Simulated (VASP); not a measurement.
# ZnCu2SnSe4: molecular dynamics

Aim: follow ZnCu2SnSe4 in time and read averages from the run. The start is a computed cell from the Materials Project.

Method: r2SCAN, no spin polarisation; plane waves and PAW (Sn, Se, Zn, Cu), in VASP 6.6.1.

## 1. The starting structure

The structure is tetragonal, space group I-4 (No. 82). The conventional cell has a = 5.771 Å, b = 5.771 Å, c = 11.480 Å, α = 90.00°, β = 90.00°, γ = 90.00°. Nearest to Sn lie 4 Se at 2.62 Å. Nearest to Se lie 2 Cu at 2.44 Å and 1 Zn at 2.49 Å and 1 Sn at 2.62 Å. Nearest to Zn lie 4 Se at 2.49 Å. Cu has 4 Se at 2.44 Å nearest. Cu has 4 Se at 2.44 Å nearest. Farther neighbours and most contacts between anions are not listed.

Structure file:

```xyz
8
Lattice="-2.8856 2.8856 5.7398 2.8856 -2.8856 5.7398 2.8856 2.8856 -5.7398" Properties=species:S:1:pos:R:3 pbc="T T T"
Sn    0.0000    0.0000    5.7398
Se    4.3846    1.3475    1.4921
Se   -1.4990    1.5381    7.2320
Se    1.3475    1.3866   -1.4921
Se    1.5381    1.4990    4.2477
Zn    0.0000    2.8856    2.8699
Cu    0.0000    0.0000    0.0000
Cu    2.8856    0.0000    2.8699
```

## 2. Relax the host

The later steps need the crystal at this functional's own lattice; a raised cutoff keeps the stress reliable while the cell changes.

INCAR reads:

```
SYSTEM = ZnCu2SnSe4
PREC = Accurate
ENCUT = 390
EDIFF = 1E-06
NELM = 120
ISMEAR = 0
SIGMA = 0.1
LREAL = .FALSE.
ALGO = Normal
METAGGA = R2SCAN
LASPH = .TRUE.
NBANDS = 39
LORBIT = 11
LWAVE = .FALSE.
LCHARG = .FALSE.
KPAR = 4
IBRION = 2
NSW = 40
ISIF = 3
EDIFFG = -0.02
POTIM = 0.4
```

POSCAR reads:

```
ZnCu2SnSe4
1.0
   -2.8856370000      2.8856370000      5.7398310000
    2.8856370000     -2.8856370000      5.7398310000
    2.8856370000      2.8856370000     -5.7398310000
Sn Se Zn Cu
1 4 1 2
Direct
    0.5000000000      0.5000000000      0.0000000000
    0.3634660000      0.8897130000      0.9932200000
    0.8964930000      0.3702460000      0.0067800000
    0.1102870000      0.1035070000      0.4737530000
    0.6297540000      0.6365340000      0.5262470000
    0.7500000000      0.2500000000      0.5000000000
    0.0000000000      0.0000000000      0.0000000000
    0.2500000000      0.7500000000      0.5000000000
```

KPOINTS reads:

```
Automatic mesh
0
Gamma
5 5 5
0 0 0
```

Potentials, in the order of the species: Sn, Se, Zn and Cu (PBE family, release 64).

The run is started by

```bash
$ mpirun -np 4 vasp_std
```

The program printed:

```text
[banner, memory and clock lines left out]
running    4 mpi-ranks, on    1 nodes
 distrk:  each k-point on    1 cores,    4 groups
 distr:  one band on    1 cores,    1 groups

 POSCAR found type information on POSCAR SnSeZnCu
 POSCAR found :  4 types and       8 ions
|                                                                             |
|               ----> ADVICE to this user running VASP <----                  |
|                                                                             |
|     You enforced a specific xc type in the INCAR file but a different       |
|     [... a line on the potential file left out ...]
|     I HOPE YOU KNOW WHAT YOU ARE DOING!                                     |
|                                                                             |

 LDA part: xc-table for (None), standard interpolation
 POSCAR, INCAR and KPOINTS ok, starting setup
 FFT: planning ... GRIDC
 FFT: planning ... GRID_SOFT
 FFT: planning ... GRID
 WAVECAR not read
 entering main loop
       N       E                     dE             d eps       ncg     rms          rms(c)
DAV:   1     0.375998337974E+03    0.37600E+03   -0.22213E+04  1638   0.138E+03
DAV:   2    -0.665987197929E+02   -0.44260E+03   -0.42469E+03  1673   0.347E+02
DAV:   3    -0.124692804419E+03   -0.58094E+02   -0.56319E+02  2212   0.144E+02
DAV:   4    -0.127806385302E+03   -0.31136E+01   -0.30846E+01  2175   0.333E+01
DAV:   5    -0.127915562544E+03   -0.10918E+00   -0.10908E+00  2061   0.595E+00    0.121E+01
DAV:   6    -0.118390951777E+03    0.95246E+01   -0.41023E+01  2120   0.111E+02    0.107E+01
DAV:   7    -0.116259167570E+03    0.21318E+01   -0.82192E+00  2268   0.752E+01    0.563E+00
DAV:   8    -0.116469209392E+03   -0.21004E+00   -0.45802E+00  2582   0.369E+01    0.362E+00
DAV:   9    -0.116334449419E+03    0.13476E+00   -0.12814E+00  2308   0.209E+01    0.545E-01
DAV:  10    -0.116340313980E+03   -0.58646E-02   -0.64952E-02  2655   0.424E+00    0.230E-01
DAV:  11    -0.116341670519E+03   -0.13565E-02   -0.99801E-03  2437   0.209E+00    0.173E-01
DAV:  12    -0.116341763740E+03   -0.93221E-04   -0.17825E-03  2262   0.148E+00    0.897E-02
DAV:  13    -0.116341890733E+03   -0.12699E-03   -0.12655E-03  2439   0.696E-01    0.442E-02
DAV:  14    -0.116341870237E+03    0.20495E-04   -0.20334E-04  2533   0.265E-01    0.223E-02
DAV:  15    -0.116341866607E+03    0.36300E-05   -0.43176E-05  2444   0.116E-01    0.855E-03
DAV:  16    -0.116341865929E+03    0.67878E-06   -0.13561E-05  1806   0.638E-02    0.297E-03
DAV:  17    -0.116341865843E+03    0.85640E-07   -0.22738E-06  1312   0.292E-02
   1 F= -.11634187E+03 E0= -.11634108E+03  d E =-.116342E+03
 curvature:   0.00 expect dE= 0.000E+00 dE for cont linesearch  0.000E+00
 trial: gam= 0.00000 g(F)=  0.148E-02 g(S)=  0.102E+00 ort = 0.000E+00 (trialstep = 0.100E+01)
 search vector abs. value=  0.103E+00
 bond charge predicted
       N       E                     dE             d eps       ncg     rms          rms(c)
DAV:   1    -0.117545406417E+03   -0.12035E+01   -0.18322E+01  1932   0.678E+01    0.931E+00
DAV:   2    -0.117360386672E+03    0.18502E+00   -0.17245E+01  1940   0.816E+01    0.540E+00
DAV:   3    -0.116402750442E+03    0.95764E+00   -0.36875E+00  2093   0.594E+01    0.172E+00
DAV:   4    -0.116419764737E+03   -0.17014E-01   -0.94592E-01  2569   0.105E+01    0.151E+00
DAV:   5    -0.116395056598E+03    0.24708E-01   -0.20102E-01  2348   0.848E+00    0.435E-01
DAV:   6    -0.116393727304E+03    0.13293E-02   -0.14438E-02  2205   0.238E+00    0.259E-01
DAV:   7    -0.116393510768E+03    0.21654E-03   -0.36022E-03  2710   0.144E+00    0.717E-02
DAV:   8    -0.116393520386E+03   -0.96180E-05   -0.95132E-04  2429   0.821E-01    0.416E-02
DAV:   9    -0.116393517454E+03    0.29318E-05   -0.20557E-04  2343   0.311E-01    0.158E-02
DAV:  10    -0.116393517166E+03    0.28813E-06   -0.37624E-05  2486   0.123E-01    0.547E-03
DAV:  11    -0.116393517120E+03    0.45939E-07   -0.33754E-06  1644   0.229E-02
   2 F= -.11639352E+03 E0= -.11639302E+03  d E =-.516513E-01
 trial-energy change:   -0.051651  1 .order   -0.048991   -0.103468    0.005486
 step:   0.9558(harm=  0.9496)  dis= 0.00278  next Energy=  -116.393638 (dE=-0.518E-01)
 bond charge predicted
       N       E                     dE             d eps       ncg     rms          rms(c)
DAV:   1    -0.116395731526E+03   -0.22144E-02   -0.36181E-02  1932   0.308E+00    0.370E-01
DAV:   2    -0.116394727207E+03    0.10043E-02   -0.23193E-02  1932   0.339E+00    0.190E-01
DAV:   3    -0.116393738597E+03    0.98861E-03   -0.61284E-03  2134   0.180E+00    0.898E-02
DAV:   4    -0.116393655290E+03    0.83307E-04   -0.25495E-04  2302   0.152E-01    0.430E-02
DAV:   5    -0.116393627680E+03    0.27611E-04   -0.49307E-05  2437   0.128E-01    0.180E-02
DAV:   6    -0.116393625733E+03    0.19465E-05   -0.90423E-06  2234   0.592E-02    0.797E-03
DAV:   7    -0.116393625165E+03    0.56798E-06   -0.33620E-06  1478   0.697E-02
   3 F= -.11639363E+03 E0= -.11639311E+03  d E =-.517593E-01
 curvature:  -0.47 expect dE=-0.642E-04 dE for cont linesearch -0.369E-05
 ZBRENT: interpolating
 opt :   0.9367  next Energy=  -116.393629 (dE=-0.518E-01)
 bond charge predicted
       N       E                     dE             d eps       ncg     rms          rms(c)
DAV:   1    -0.116394003191E+03   -0.37746E-03   -0.67895E-03  1932   0.134E+00    0.161E-01
DAV:   2    -0.116393822101E+03    0.18109E-03   -0.44405E-03  1932   0.148E+00    0.835E-02
DAV:   3    -0.116393620646E+03    0.20145E-03   -0.11708E-03  2133   0.792E-01    0.382E-02
DAV:   4    -0.116393606439E+03    0.14207E-04   -0.48440E-05  2228   0.626E-02    0.186E-02
DAV:   5    -0.116393600654E+03    0.57859E-05   -0.99069E-06  2180   0.577E-02    0.764E-03
DAV:   6    -0.116393600016E+03    0.63723E-06   -0.10527E-06   961   0.279E-02
   4 F= -.11639360E+03 E0= -.11639308E+03  d E =-.517342E-01
 curvature:  -0.47 expect dE=-0.743E-04 dE for cont linesearch -0.154E-04
 ZBRENT: accuracy reached
 trial: gam=-0.01623 g(F)=  0.922E-04 g(S)=  0.646E-04 ort = 0.184E-02 (trialstep = 0.987E+00)
 search vector abs. value=  0.124E-03
 bond charge predicted
       N       E                     dE             d eps       ncg     rms          rms(c)
DAV:   1    -0.116393700273E+03   -0.99620E-04   -0.44200E-03  1638   0.347E-01    0.510E-02
DAV:   2    -0.116393709216E+03   -0.89432E-05   -0.35533E-04  2326   0.164E-01    0.278E-02
DAV:   3    -0.116393700799E+03    0.84170E-05   -0.39528E-05  2270   0.132E-01    0.183E-02
DAV:   4    -0.116393691761E+03    0.90387E-05   -0.15629E-05  1755   0.917E-02    0.688E-03
DAV:   5    -0.116393690332E+03    0.14282E-05   -0.26223E-06  1357   0.386E-02    0.164E-03
DAV:   6    -0.116393690523E+03   -0.19032E-06   -0.85630E-07   966   0.242E-02
   5 F= -.11639369E+03 E0= -.11639317E+03  d E =-.905065E-04
 trial-energy change:   -0.000091  1 .order   -0.000110   -0.000125   -0.000094
 step:   3.9389(harm=  3.9389)  dis= 0.00262  next Energy=  -116.393850 (dE=-0.250E-03)
 reached required accuracy - stopping structural energy minimisation
```

Wall time 5.8 min (4 MPI ranks of Intel Xeon 6975P-C (Granite Rapids), shared host); peak memory 1.8 GiB.

Lines that name or quote the potential files are left out of all logs, and their timing lines are given in words.

Parts of OUTCAR (step 2):

```text
ion  position               nearest neighbor table
   1  0.500  0.500  0.000-   5 2.62   2 2.62   3 2.62   4 2.62
   2  0.363  0.890  0.993-   8 2.44   7 2.44   6 2.49   1 2.62
   3  0.896  0.370  0.007-   8 2.44   7 2.44   6 2.49   1 2.62
   4  0.110  0.104  0.474-   8 2.44   7 2.44   6 2.49   1 2.62
   5  0.630  0.637  0.526-   8 2.44   7 2.44   6 2.49   1 2.62
   6  0.750  0.250  0.500-   3 2.49   4 2.49   5 2.49   2 2.49
   7  0.000  0.000  0.000-   2 2.44   3 2.44   4 2.44   5 2.44
   8  0.250  0.750  0.500-   2 2.44   4 2.44   5 2.44   3 2.44

  LATTYP: Found a body centered tetragonal cell.
 ALAT       =     5.7712740000
 C/A-ratio  =     1.9891036191

 Subroutine GETGRP returns: Found  4 space group operations
 (whereof  4 operations were pure point group operations)

The static configuration has the point symmetry S_4 .

 Found     21 irreducible k-points:

   k-points           NKPTS =     21   k-points in BZ     NKDIM =     21   number of bands    NBANDS=     39

   dimension x,y,z NGX =    48 NGY =   48 NGZ =   48
   dimension x,y,z NGXF=    96 NGYF=   96 NGZF=   96

   ENCUT  =  390.0 eV  28.66 Ry    5.35 a.u.  11.34 11.34 11.34*2*pi/ulx,y,z

   NELECT =      62.0000    total number of electrons

 k-points in reciprocal lattice and weights: Automatic mesh
   0.00000000  0.00000000  0.00000000       0.008
   0.20000000 -0.00000000  0.00000000       0.064
   0.40000000  0.00000000 -0.00000000       0.064
   0.20000000  0.20000000  0.00000000       0.064
   0.40000000  0.20000000  0.00000000       0.064
  -0.40000000 -0.20000000 -0.40000000       0.064
  -0.40000000  0.20000000  0.00000000       0.064
   0.40000000 -0.20000000 -0.20000000       0.064
  -0.20000000  0.20000000  0.00000000       0.032
[...]
-0.40000000  0.40000000  0.40000000       0.032
  -0.40000000 -0.40000000  0.40000000       0.016

 average (electrostatic) potential at core
       1 -50.6037       2 -59.5612       3 -59.5612       4 -59.5612       5 -59.5612
       6 -41.5580       7 -72.4497       8 -72.4272

 E-fermi :   3.4629

 k-point     1 :       0.0000    0.0000    0.0000
  band No.  band energies     occupation
    ...
     28       1.8585      2.00000
     29       3.3532      1.87905
     30       3.3533      1.87885
     31       3.4035      1.59859
     32       3.4932      0.66776
     33       5.3234      0.00000
     34       6.0232      0.00000
     35       7.0903      0.00000
     36       7.0903      0.00000
     37       8.1548      0.00000
    ...

 k-point     2 :       0.2000   -0.0000    0.0000
  band No.  band energies     occupation
    ...
     27       1.8325      2.00000
     28       1.9612      2.00000
     29       2.4861      2.00000
     30       3.0155      2.00000
     31       3.2377      1.99855
     32       4.4332      0.00000
     33       5.9067      0.00000
     34       6.3387      0.00000
     35       6.8003      0.00000
     36       6.8940      0.00000
    ...

 k-point     3 :       0.4000    0.0000   -0.0000
  band No.  band energies     occupation
    ...
     27       1.9340      2.00000
     28       2.0999      2.00000
     29       2.2456      2.00000
     30       2.4261      2.00000
     31       2.9131      2.00000
     32       4.9054      0.00000
     33       6.4192      0.00000
     34       6.5248      0.00000
     35       7.2204      0.00000
     36       7.5168      0.00000
    ...

  Total       -0.0740654     -0.0740654      0.0150652     -0.0000138     -0.0000000      0.0000000
  in kB       -0.6435922     -0.6435922      0.1309094     -0.0001199     -0.0000000      0.0000000
  external PRESSURE =      -0.3854250 kB  Pullay stress =       0.0000000 kB

  energy-cutoff  :      390.00
  volume of cell :      184.38
      direct lattice vectors                 reciprocal lattice vectors
    -2.849797491  2.849796736  5.675802583    -0.000000023  0.175451087  0.088093268
     2.849797491 -2.849796736  5.675802583     0.175451087  0.000000023  0.088093268
     2.849796736  2.849797491 -5.675802583     0.175451063  0.175451110  0.000000000

 POSITION                                       TOTAL-FORCE (eV/Angst)
 -----------------------------------------------------------------------------------
      0.00000      0.00000      5.67580        -0.000000      0.000000      0.000000
      4.32687      1.33169      1.47409        -0.012380     -0.011952      0.002465
     -1.47707      1.51811      7.14990         0.012380      0.011952      0.002465
      1.33169      1.37272     -1.47409        -0.011952      0.012380     -0.002465
      1.51811      1.47707      4.20171         0.011952     -0.012380     -0.002465
     -0.00000      2.84980      2.83790        -0.000000      0.000000      0.000000
      0.00000      0.00000      0.00000        -0.000000      0.000000      0.000000
      2.84980      0.00000      2.83790        -0.000000      0.000000      0.000000
 -----------------------------------------------------------------------------------
    total drift:                                0.000386      0.000383      0.000765

  FREE ENERGIE OF THE ION-ELECTRON SYSTEM (eV)
  ---------------------------------------------------
  free  energy   TOTEN  =      -116.3936905227 eV

  energy  without entropy=     -116.3926442333  energy(sigma->0) =     -116.39316738

 reached required accuracy - stopping structural energy minimisation

 total charge
# of ion       s       p       d       tot
------------------------------------------
    1        1.323   1.531   0.253   3.106
    2        1.446   2.418   0.047   3.911
    3        1.446   2.418   0.047   3.911
    4        1.446   2.418   0.047   3.911
    5        1.446   2.418   0.047   3.911
    6        0.523   0.439   9.799  10.761
    7        0.365   0.349   9.290  10.004
    8        0.366   0.354   9.291  10.010
--------------------------------------------------
tot          8.360  12.345  28.820  49.525

[... 3 further parts left out ...]
```

CONTCAR:

```
ZnCu2SnSe4
   1.00000000000000
    -2.8497974913130668    2.8497967357286433    5.6758025831969174
     2.8497974913130668   -2.8497967357286433    5.6758025831969174
     2.8497967357286433    2.8497974913130664   -5.6758025831969174
  Sn              Se              Zn              Cu
     1     4     1     2
Direct
     0.5000000000000000    0.5000000000000000    0.0000000000000000
     0.3635034294051547    0.8890117945837641    0.9927995925412681
     0.8962122020424960    0.3707038368638865    0.0072004074587318
     0.1109882054162358    0.1037877979575040    0.4744916348213905
     0.6292961631361135    0.6364965705948453    0.5255083651786095
     0.7500000000000000    0.2500000000000000    0.5000000000000000
     0.0000000000000000    0.0000000000000000    0.0000000000000000
     0.2500000000000000    0.7500000000000000    0.5000000000000000
```

This run has no spin polarisation, so a moment on Cu, if there is one, isn't seen. The gap is read on the k-mesh alone, so it is an upper bound where the band edges lie off the mesh. The gap is under twice the smearing width, so the edge states are partly filled and the run can't tell a small gap from a semimetal. The PAW data sets were made with PBE, which is usual practice but a small mismatch for other functionals. The data set Sn keeps the semicore shell frozen, which is cheaper and a little less accurate. The run keeps the 4 symmetry operations of its start, so it cannot find a distortion of lower symmetry.

Relaxation path:

```csv
step,energy less that of the first step (eV),largest force (eV/Å),pressure (GPa),volume (Å³)
1,0.0000,0.0980,-2.22,191.18
2,-0.0517,0.0263,0.12,183.93
3,-0.0518,0.0245,0.02,184.25
4,-0.0517,0.0244,-0.04,184.39
5,-0.0518,0.0174,-0.04,184.38
```

```
conventional cell, symmetrised  before   after  change
                         a (Å)   5.771   5.700  -1.2 %
                         b (Å)   5.771   5.700  -1.2 %
                         c (Å)  11.480  11.352  -1.1 %
              volume (Å³/atom)   23.90   23.05  -3.6 %
```

The relaxed structure:

```xyz
8
Lattice="-2.8498 2.8498 5.6758 2.8498 -2.8498 5.6758 2.8498 2.8498 -5.6758" Properties=species:S:1:pos:R:3 pbc="T T T"
Sn    0.0000    0.0000    5.6758
Se    4.3269    1.3317    1.4741
Se   -1.4771    1.5181    7.1499
Se    1.3317    1.3727   -1.4741
Se    1.5181    1.4771    4.2017
Zn    0.0000    2.8498    2.8379
Cu    0.0000    0.0000    0.0000
Cu    2.8498    0.0000    2.8379
```

Numbers from this step:

```yaml
electronic_cycles: 47
electrons: 62
free_energy_toten: -116.3937 eV
energy_at_zero_smearing: -116.3932 eV
fermi_energy: 3.463 eV
labelled_metallic_from_the_levels_on_this_mesh: no
gap_on_the_k_mesh: 0.08970 eV
least_direct_gap_on_the_k_mesh: 0.08970 eV
```

The run ended after 5 ionic steps, 0.052 eV below its first step, once forces and stress met EDIFFG = -0.02.

(Part 1 of 3 ends here.)

[Lines on the potential files, build, host, timing and source positions are cut from VASP's logs without a mark.]

[Logs are printed without paths, hosts, clocks, repeated set-up lines and the standing remarks that a program may print on its own settings, such as how far it seeks lower states.]

[Hosts, paths, dates, database ids (printed as entryN), source tags and the programs' standing remarks are cut or masked in the printed files.]

[Runs that stopped without an error message from VASP are left out.]
